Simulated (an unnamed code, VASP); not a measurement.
## NaH in two plane-wave programs

Wanted: the spread between two codes on one cell, functional and k mesh.

Method: plane waves, with VASP 6.6.1 beside it; single point at PBE, dielectric response at PBE and single point at LDA, in the unnamed code.

## Step 1: Set-up

It takes space group Fm-3m (No. 225, cubic). The conventional cell has a = 4.880 Å, b = 4.880 Å, c = 4.880 Å, α = 90.00°, β = 90.00°, γ = 90.00°. Nearest to Na lie 6 H at 2.44 Å. Nearest to H lie 6 Na at 2.44 Å. Farther neighbours are not listed.

As a file:

```xyz
2
Lattice="0.0000 2.4400 2.4400 2.4400 0.0000 2.4400 2.4400 2.4400 0.0000" Properties=species:S:1:pos:R:3 pbc="T T T"
Na    0.0000    0.0000    0.0000
H     2.4400    2.4400    2.4400
```

## Step 2: VASP: single point, PBE

A single point gives forces, pressure and levels at one fixed geometry, so differences don't come from the geometry; what else differs is listed under the comparison.

Lines of VASP's logs that name or quote its potential files are left out.

INCAR

```
SYSTEM = NaH
PREC = Accurate
ENCUT = 400
EDIFF = 1E-07
NELM = 100
ISMEAR = 0
SIGMA = 0.05
LREAL = .FALSE.
ALGO = Normal
GGA = PE
NBANDS = 10
LORBIT = 11
LWAVE = .FALSE.
LCHARG = .FALSE.
KPAR = 4
```

POSCAR

```
NaH
1.0
    0.0000000000      2.4400000000      2.4400000000
    2.4400000000      0.0000000000      2.4400000000
    2.4400000000      2.4400000000      0.0000000000
Na H
1 1
Direct
    0.0000000000      0.0000000000      0.0000000000
    0.5000000000      0.5000000000      0.5000000000
```

KPOINTS

```
Automatic mesh
0
Gamma
8 8 8
0 0 0
```

Potentials, in the order of the species: Na_pv and H (PBE family, release 64).

Started as:

```sh
$ mpirun -np 4 vasp_std
```

Numbers of over 12 decimals in the logs are rounded to 6 here.

The program printed:

```text
[banner, memory and clock lines left out]
running    4 mpi-ranks, on    1 nodes
 distrk:  each k-point on    1 cores,    4 groups
 distr:  one band on    1 cores,    1 groups

 POSCAR found type information on POSCAR NaH
 POSCAR found :  2 types and       2 ions
 LDA part: xc-table for (Slater+PW92), standard interpolation
 POSCAR, INCAR and KPOINTS ok, starting setup
 FFT: planning ... GRIDC
 FFT: planning ... GRID_SOFT
 FFT: planning ... GRID
 WAVECAR not read
 entering main loop
       N       E                     dE             d eps       ncg     rms          rms(c)
DAV:   1     0.257350135256E+02    0.25735E+02   -0.41495E+03   592   0.669E+02
DAV:   2    -0.470452412914E+01   -0.30440E+02   -0.30215E+02   596   0.160E+02
DAV:   3    -0.549999713147E+01   -0.79547E+00   -0.79459E+00   706   0.281E+01
DAV:   4    -0.550501695500E+01   -0.50198E-02   -0.50194E-02   678   0.212E+00
DAV:   5    -0.550506884827E+01   -0.51893E-04   -0.51892E-04   642   0.228E-01    0.315E+00
DAV:   6    -0.516887076787E+01    0.33620E+00   -0.34000E-01   672   0.297E+00    0.145E+00
DAV:   7    -0.507909168503E+01    0.89779E-01   -0.32649E-01   628   0.227E+00    0.353E-01
DAV:   8    -0.508391864408E+01   -0.48270E-02   -0.10423E-02   624   0.103E+00    0.657E-02
DAV:   9    -0.508388927960E+01    0.29364E-04   -0.11450E-03   684   0.376E-01    0.219E-02
DAV:  10    -0.508387639014E+01    0.12889E-04   -0.57706E-05   660   0.516E-02    0.433E-03
DAV:  11    -0.508387949584E+01   -0.31057E-05   -0.67201E-06   646   0.119E-02    0.347E-03
DAV:  12    -0.508387951962E+01   -0.23787E-07   -0.34519E-07   650   0.338E-03
   1 F= -.50838795E+01 E0= -.50838795E+01  d E =-.624535E-11
```

Hardware: 4 MPI ranks of AMD EPYC 7R43 (Zen 3), shared host.

From OUTCAR (step 2):

```text
ion  position               nearest neighbor table
   1  0.000  0.000  0.000-
   2  0.500  0.500  0.500-

  LATTYP: Found a face centered cubic cell.
 ALAT       =     4.8800000000

 Subroutine GETGRP returns: Found 48 space group operations
 (whereof 48 operations were pure point group operations)

The static configuration has the point symmetry O_h .

 Found     29 irreducible k-points:

   k-points           NKPTS =     29   k-points in BZ     NKDIM =     29   number of bands    NBANDS=     10

   dimension x,y,z NGX =    24 NGY =   24 NGZ =   24
   dimension x,y,z NGXF=    48 NGYF=   48 NGZF=   48

   ENCUT  =  400.0 eV  29.40 Ry    5.42 a.u.   5.63  5.63  5.63*2*pi/ulx,y,z

   NELECT =       8.0000    total number of electrons

 k-points in reciprocal lattice and weights: Automatic mesh
   0.00000000  0.00000000  0.00000000       0.002
   0.12500000  0.00000000  0.00000000       0.016
   0.25000000  0.00000000  0.00000000       0.016
   0.37500000  0.00000000  0.00000000       0.016
   0.50000000  0.00000000  0.00000000       0.008
   0.12500000  0.12500000  0.00000000       0.012
   0.25000000  0.12500000  0.00000000       0.047
   0.37500000  0.12500000  0.00000000       0.047
   0.50000000  0.12500000  0.00000000       0.047
[...]
-0.37500000  0.50000000  0.12500000       0.023
  -0.25000000  0.50000000  0.25000000       0.012

 average (electrostatic) potential at core
       1 -49.1937       2 -34.2994

 E-fermi :  -0.9919

 k-point     1 :       0.0000    0.0000    0.0000
  band No.  band energies     occupation
      1     -23.3561      2.00000
      2     -23.3561      2.00000
      3     -23.3561      2.00000
      4      -4.7413      2.00000
      5       8.9602      0.00000
      6      14.1771      0.00000
      7      14.1771      0.00000
      8      14.1771      0.00000
      9      14.9687      0.00000
    ...

 k-point     2 :       0.1250    0.0000    0.0000
  band No.  band energies     occupation
      1     -23.3686      2.00000
      2     -23.3576      2.00000
      3     -23.3576      2.00000
      4      -4.4795      2.00000
      5       8.1168      0.00000
      6      11.5863      0.00000
      7      13.3590      0.00000
      8      13.3590      0.00000
      9      15.9807      0.00000
    ...

 k-point     3 :       0.2500    0.0000    0.0000
  band No.  band energies     occupation
      1     -23.3985      2.00000
      2     -23.3612      2.00000
      3     -23.3612      2.00000
      4      -3.7347      2.00000
      5       5.8833      0.00000
      6      10.1198      0.00000
      7      12.5899      0.00000
      8      12.5900      0.00000
      9      15.9431      0.00000
    ...

  Total       -0.2018654     -0.2018654     -0.2018654      0.0000000     -0.0000000      0.0000000
  in kB      -11.1319963    -11.1319963    -11.1319963      0.0000000     -0.0000000      0.0000000
  external PRESSURE =     -11.1319963 kB  Pullay stress =       0.0000000 kB

  energy-cutoff  :      400.00
  volume of cell :       29.05
      direct lattice vectors                 reciprocal lattice vectors
     0.000000000  2.440000000  2.440000000    -0.204918033  0.204918033  0.204918033
     2.440000000  0.000000000  2.440000000     0.204918033 -0.204918033  0.204918033
     2.440000000  2.440000000  0.000000000     0.204918033  0.204918033 -0.204918033

 POSITION                                       TOTAL-FORCE (eV/Angst)
 -----------------------------------------------------------------------------------
      0.00000      0.00000      0.00000         0.000000      0.000000      0.000000
      2.44000      2.44000      2.44000        -0.000000     -0.000000     -0.000000
 -----------------------------------------------------------------------------------
    total drift:                                0.000000     -0.000000     -0.000000

  FREE ENERGIE OF THE ION-ELECTRON SYSTEM (eV)
  ---------------------------------------------------
  free  energy   TOTEN  =        -5.0838795196 eV

  energy  without entropy=       -5.0838795196  energy(sigma->0) =       -5.08387952

 total charge
# of ion       s       p       d       tot
------------------------------------------
    1        0.058   5.985   0.000   6.043
    2        0.513   0.000   0.000   0.513
--------------------------------------------------
tot          0.571   5.985   0.000   6.557

[... 3 further parts left out ...]
```

The run ends at a pressure of -1.11 GPa.

## Step 3: unnamed code: single point, PBE

The unnamed code runs on its default PAW (the set named soft_2) files.

The same cell, functional, mesh and smearing now go to the unnamed code, which takes its cutoff from its data sets.

input.yaml

```yaml
crystal:
  lattice:
    - [0.0, 2.44, 2.44]
    - [2.44, 0.0, 2.44]
    - [2.44, 2.44, 0.0]
  atoms:
    - { symbol: Na, position: [0.0, 0.0, 0.0] }
    - { symbol: H, position: [0.5, 0.5, 0.5] }
hamiltonian:
  xc: pbe
  pseudopotentials: { kind: paw }
kpoints:
  mp_grid: { grid: [8, 8, 8] }
scf:
  occupations: { method: gaussian, width: 0.05 }
  n_extra_bands: 4
output:
  forces: true
  stress: true
  eigenvalues: true
```

Started as:

```sh
$ dft run input.yaml --threads 2 --pin off --max-ram 4608MiB --backend cpu --events-out ev --progress --plain --runs-dir out
```

The program printed:

```text
scf.n_extra_bands = 4 over 5 filled bands (N_el = 10.0): the run solves 9 bands
Engine: dft, aarch64-unknown-linux-gnu
Pseudopotentials: kind: paw
Pseudopotential: Na, paw, valence charge 9, recommended cutoff 420 eV (normal), Na.paw
Pseudopotential: H, paw, valence charge 1, recommended cutoff 420 eV (normal), H.paw
Functional definition: PBE
  parameter kappa = 0.804
  parameter beta = 0.066725
  exchange = pbe_x(kappa = kappa, mu = beta*pi^2/3)
  correlation = pbe_c(beta = beta)
Crystal: 2 atoms, lattice volume = 29.054 Å³
Basis set: ecut = 420 eV, 537 PW (Γ), exchange–correlation on 48×48×48 points (8 copies of the dense FFT grid, shifted against one another)
Bands: 9, of which v1, the nominal top of the filled ones, is band 5 counted from 1 (4 counted from 0)
Symmetry: 48 space group operations
Space group: Fm-3m (ITA 225), of the structure as read, at distance tolerance 3.1e-5 Å
k-points: 29 of 512
Non-local potential: Na, projectors of the file, l = 0: 3, l = 1: 2, l = 2: 1
Non-local potential: H, projectors of the file, l = 0: 2, l = 1: 1
PAW form: soft (Blöchl's): semilocal exchange-correlation on the pseudo side does not see the compensation charge
PAW one-centre angular grid: Na, 110 points (default); XC on 64 Gauss nodes
PAW one-centre angular grid: H, 110 points (default); XC on 64 Gauss nodes
Initial density: superposition of atomic densities (neutral atoms: chi_scale 0, normalization atom), corrected by the library's trained network
Initial wavefunctions: pseudopotential atomic-orbital guess
Functional: x = pbe(κ = 0.804, μ = 0.219515), c = pbe(β = 0.066725)
SCF iter   1: F=—  HF=-1502.678922 eV  |F-HF|=—  |Δ(HF+E_count)|=         —  Δρ=4.41e-4  dr2=3.99e-5  ethr=1.77e-3  ⟨swp⟩=5.1  Hψ=1704  notcnv=0
preconditioner: auto → none  [insulator: Δε(μ)=3.703 eV  Ē_g=10.924 eV  σ=0.050 eV  W_gap=1.00  n_scr=8 (ndim 8)  ℏωp=9.7 eV  f_vac=0.000  D(μ)=0.00/eV (n_scr^D=0)  ε∞_Penn≈1.8]
SCF iter   2: F=—  HF=-1502.678745 eV  |F-HF|=—  |Δ(HF+E_count)|=   1.77e-4  Δρ=3.38e-4  dr2=2.52e-5  ethr=3.99e-7  ⟨swp⟩=2.4  Hψ=651  notcnv=0
SCF iter   3: F=—  HF=-1502.678770 eV  |F-HF|=—  |Δ(HF+E_count)|=   2.54e-5  Δρ=7.42e-5  dr2=6.47e-7  ethr=2.52e-7  ⟨swp⟩=2.2  Hψ=305  notcnv=0
iter 4 did not close the SCF: its close was put off for the readings that it lacked (scf_convergence_deferred on its scf_iter line)
SCF iter   4: F=-1502.678773 eV  HF=-1502.678773 eV  |F-HF|=3.44e-7  |Δ(HF+E_count)|=   2.67e-6  Δρ=2.68e-5  dr2=9.31e-8  ethr=6.47e-9  ⟨swp⟩=2.6  Hψ=354  notcnv=0
iter 5 did not close the SCF: its close was put off for the readings that it lacked (scf_convergence_deferred on its scf_iter line)
SCF iter   5: F=-1502.678773 eV  HF=-1502.678773 eV  |F-HF|=7.65e-10  |Δ(HF+E_count)|=   3.84e-7  Δρ=2.75e-6  dr2=1.71e-9  ethr=9.31e-10  ⟨swp⟩=3.0  Hψ=406  notcnv=0
SCF iter   6: F=-1502.678773 eV  HF=-1502.678773 eV  |F-HF|=1.28e-10  |Δ(HF+E_count)|=  3.83e-10  Δρ=9.38e-7  dr2=2.25e-10  ethr=1.71e-11  ⟨swp⟩=1.0  Hψ=667  notcnv=0
SCF 1 converged in 6 iterations: F = -1502.678773 eV  dr2 = 2.25e-10
  greatest PAW one-centre occupation: 0.999 electrons in one spin orbital (limit 2), on the Na atom at site 0 (counted from 0), in its partial waves of l = 0
SCF converged after 6 iterations
Free energy (F): -1502.678773 eV
Harris-Foulkes:  -1502.678773 eV  (|F-HF|=1.28e-10)
Internal energy: -1502.678773 eV  (E = F + TS)
E sigma→0 (E₀):  -1502.678773 eV
Fermi energy:    2.536003 eV
--- Per-component energies (eV) ---
  E_band       = -229.076193
  E_kinetic    = 133.971566
  E_local      = -1338.351254  (includes V_loc(G=0)·N_el)
  E_nonlocal   = 116.498894
  E_hartree    = 480.475369
  E_xc         = -48.092778
  E_vxc        = -61.851517  (∫ρ·V_xc dr)
  E_paw        = -263.560128  (= ΣΔE_a)
  E_vpaw       = -40.293356  (= ΣTr[D̂ρ^β])
  E_aug_tail   = -0.001215  (compensation charges beyond the density's cutoff)
  E_ewald      = -583.619228
  E_smearing   = -0.000000  (= −TS)
  E_closure    = 0.000000  (closes the sum)
  Σ components = -1502.678773   (vs F -1502.678773, Δ=0.00e0)
--- Forces (eV/Å), atoms counted from 1 ---
  atom   1  Na    -0.00000000     0.00000000    -0.00000000
  atom   2  H      0.00000000    -0.00000000     0.00000000
  max |Σ_I F_I| component: 1.24e-30 eV/Å
--- Stress (GPa, compression-positive) ---
       -0.653056       0.000000       0.000000
        0.000000      -0.653056      -0.000000
        0.000000       0.000000      -0.653056
  P = ⅓ Tr σ = -0.6531 GPa (-6.531 kbar)
--- Band table (eV; the first three rows and the last of 29) ---
  k-point 0: bands = ["-49.5965", "-21.4787", "-21.4787", "-21.4787", "-2.8496", "10.8463", "16.0605", "16.0605", "16.0605"]
  k-point 1: bands = ["-49.5956", "-21.4912", "-21.4802", "-21.4802", "-2.5889", "10.0019", "13.4708", "15.2413", "15.2413"]
  k-point 2: bands = ["-49.5936", "-21.5212", "-21.4838", "-21.4838", "-1.8474", "7.7687", "12.0030", "14.4727", "14.4727"]
  k-point 28: bands = ["-49.5888", "-21.5308", "-21.5308", "-21.5093", "0.6790", "6.6305", "6.6305", "8.8801", "16.7030"]
```

Elapsed: 0.74 s, on 2 threads of Arm Neoverse N1, shared host; peak memory 0.25 GiB.

The column dr2 measures how far the density is from self-consistency, as an energy; F and HF (Harris–Foulkes) agree once it is small.

The run ends at a pressure of -0.65 GPa.

## Step 4: Side by side

Known differences besides the PAW data sets themselves: the data sets hold 10 valence electrons in the unnamed code (default PAW (the set named soft_2) files) and 8 in VASP; the cutoff is 420 eV in the unnamed code and 400 eV in VASP; VASP leaves aspherical gradient terms in its spheres out (LASPH is not set), the unnamed code keeps them. Total energies have different zeros and are not compared.

The two programs side by side:

```csv
quantity,unnamed code,VASP,difference
pressure (GPa),-0.65,-1.11,+0.46
gap on the k mesh (eV),3.714,3.707,+0.006
```

The unnamed code's pressure holds a Pulay correction of 0.06 GPa; VASP's holds none.

## Step 5: unnamed code: dielectric response, PBE

The response to a field tests empty states and converges slowly with the mesh.

input.yaml, the sections that differ from step 3:

```yaml
kpoints:
  mp_grid: { grid: [12, 12, 12] }
scf:
  occupations: { method: fixed }
dielectric:
  method: response
# crystal, hamiltonian: as in step 3
# output: removed
```

The program printed:

```text
[...]
Crystal: 2 atoms, lattice volume = 29.054 Å³
Basis set: ecut = 420 eV, 537 PW (Γ), exchange–correlation on 48×48×48 points (8 copies of the dense FFT grid, shifted against one another)
Bands: 9, of which v1, the nominal top of the filled ones, is band 5 counted from 1 (4 counted from 0)
Symmetry: 48 space group operations
k-points: 163 of 1728 (irreducible under 8 space group operations, time reversal used)
[...]
Born effective charges Z* (e; rows j = field, columns β = displacement):
    site 0:
         0.98098   -0.00000    0.00000
         0.00000    0.98098    0.00000
         0.00000    0.00000    0.98098
    site 1:
        -0.98098    0.00000    0.00000
        -0.00000   -0.98098   -0.00000
         0.00000   -0.00000   -0.98098
  Z* charge neutrality: 7.794e-7 e pre-enforcement
  k-mesh period / interband length: 41.4 Å / 1.41 Å = 29.35 at k = (0.0000, 0.0000, -0.5000), direct gap 4.557 eV — 14 or more, which is no proof of convergence
[key lines of the parts left out:]
SCF converged after 8 iterations
Free energy (F): -1502.678795 eV
Fermi energy:    0.679033 eV
```

Run time: 8.6 s. Hardware: 2 threads; peak memory 0.34 GiB.

## Step 6: VASP: dielectric response, PBE

The same cell, functional and mesh now go to VASP, with its own data sets and cutoff.

INCAR

```
SYSTEM = NaH
PREC = Accurate
ENCUT = 400
EDIFF = 1E-08
NELM = 100
ISMEAR = 0
SIGMA = 0.01
LREAL = .FALSE.
ALGO = Normal
GGA = PE
NBANDS = 10
LWAVE = .FALSE.
LCHARG = .FALSE.
KPAR = 4
LEPSILON = .TRUE.
```

POSCAR is that of step 2.

KPOINTS

```
Automatic mesh
0
Gamma
12 12 12
0 0 0
```

Started as:

```sh
$ mpirun -np 4 vasp_std
```

The program printed:

```text
[... set-up lines as in an earlier step ...]
 entering main loop
       N       E                     dE             d eps       ncg     rms          rms(c)
DAV:   1     0.253155779312E+02    0.25316E+02   -0.41571E+03  1448   0.672E+02
DAV:   2    -0.464394458475E+01   -0.29960E+02   -0.29611E+02  1492   0.157E+02
DAV:   3    -0.549970632780E+01   -0.85576E+00   -0.85499E+00  1756   0.285E+01
DAV:   4    -0.550507661307E+01   -0.53703E-02   -0.53698E-02  1632   0.222E+00
[...]
DAV:  13    -0.508392784092E+01   -0.46128E-07   -0.87740E-09  1636   0.638E-04    0.130E-04
DAV:  14    -0.508392786828E+01   -0.27353E-07   -0.30900E-10   828   0.102E-04    0.131E-05
DAV:  15    -0.508392786863E+01   -0.34856E-09   -0.50944E-11   774   0.457E-05
   1 F= -.50839279E+01 E0= -.50839279E+01  d E =-.114834E-22
 Linear response reoptimize wavefunctions to high precision
DAV:   1    -0.508392786825E+01    0.37721E-09   -0.44837E-12   812   0.213E-05
DAV:   2    -0.508392786823E+01    0.13642E-10   -0.58489E-13   772   0.674E-06
 Linear response G [H, r] |phi>, progress :
  Direction:   1
[...]
RMM:   9    -0.198278317376E+00    0.59184E-05   -0.10068E-09  6180   0.232E-04    0.496E-05
RMM:  10    -0.198275454693E+00    0.28627E-05   -0.11514E-10  4827   0.577E-05    0.218E-06
 change of polarisation eV/A/(eV/A) component  2 :    -0.066     0.340     0.000
 dielectric tensor                  component  2 :    -0.410     3.115     0.002
 Linear response to external field, progress :
  Direction:   3
       N       E                     dE             d eps       ncg     rms          rms(c)
RMM:   1    -0.170127172818E+00   -0.17013E+00   -0.32003E-01  3961   0.307E+00
RMM:   2    -0.173319396607E+00   -0.31922E-02   -0.36533E-03  6255   0.415E-01    0.516E-01
RMM:   3    -0.174153953836E+00   -0.83456E-03   -0.14322E-03  5984   0.196E-01    0.316E-01
RMM:   4    -0.195491225283E+00   -0.21337E-01   -0.40930E-03  5862   0.339E-01    0.335E-02
[...]
RMM:   8    -0.198284243362E+00   -0.45109E-04   -0.14228E-08  6247   0.820E-04    0.135E-04
RMM:   9    -0.198278291128E+00    0.59522E-05   -0.10891E-09  6185   0.233E-04    0.493E-05
RMM:  10    -0.198275438568E+00    0.28526E-05   -0.27299E-10  4831   0.582E-05    0.219E-06
 change of polarisation eV/A/(eV/A) component  3 :    -0.007    -0.037     0.340
 dielectric tensor                  component  3 :    -0.045    -0.231     3.115
 Born effective charges drift removed
```

From OUTCAR (step 6):

```text
  Total       -0.2023179     -0.2023179     -0.2023179     -0.0000000      0.0000000     -0.0000000
  in kB      -11.1569505    -11.1569505    -11.1569505     -0.0000000      0.0000000     -0.0000000
  external PRESSURE =     -11.1569505 kB  Pullay stress =       0.0000000 kB

 POSITION                                       TOTAL-FORCE (eV/Angst)
 -----------------------------------------------------------------------------------
      0.00000      0.00000      0.00000        -0.000000     -0.000000     -0.000000
      2.44000      2.44000      2.44000         0.000000      0.000000      0.000000
 -----------------------------------------------------------------------------------
    total drift:                                0.000000     -0.000000     -0.000000

 MACROSCOPIC STATIC DIELECTRIC TENSOR (including local field effects in DFT)
 ------------------------------------------------------
           3.115021     0.000000     0.000000
           0.000000     3.115021     0.000000
          -0.000000     0.000000     3.115021
 ------------------------------------------------------

[... 1 part as in an earlier step ...]

[... 1 further part left out ...]
```

(Continued in part 2 of 2.)

[Lines on the potential files, build, host, timing and source positions are cut from VASP's logs without a mark.]

[Logs are printed without paths, hosts, clocks, repeated set-up lines and the standing remarks that a program may print on its own settings, such as how far it seeks lower states.]

[Hosts, paths, dates, database ids (printed as entryN), source tags and the programs' standing remarks are cut or masked in the printed files.]
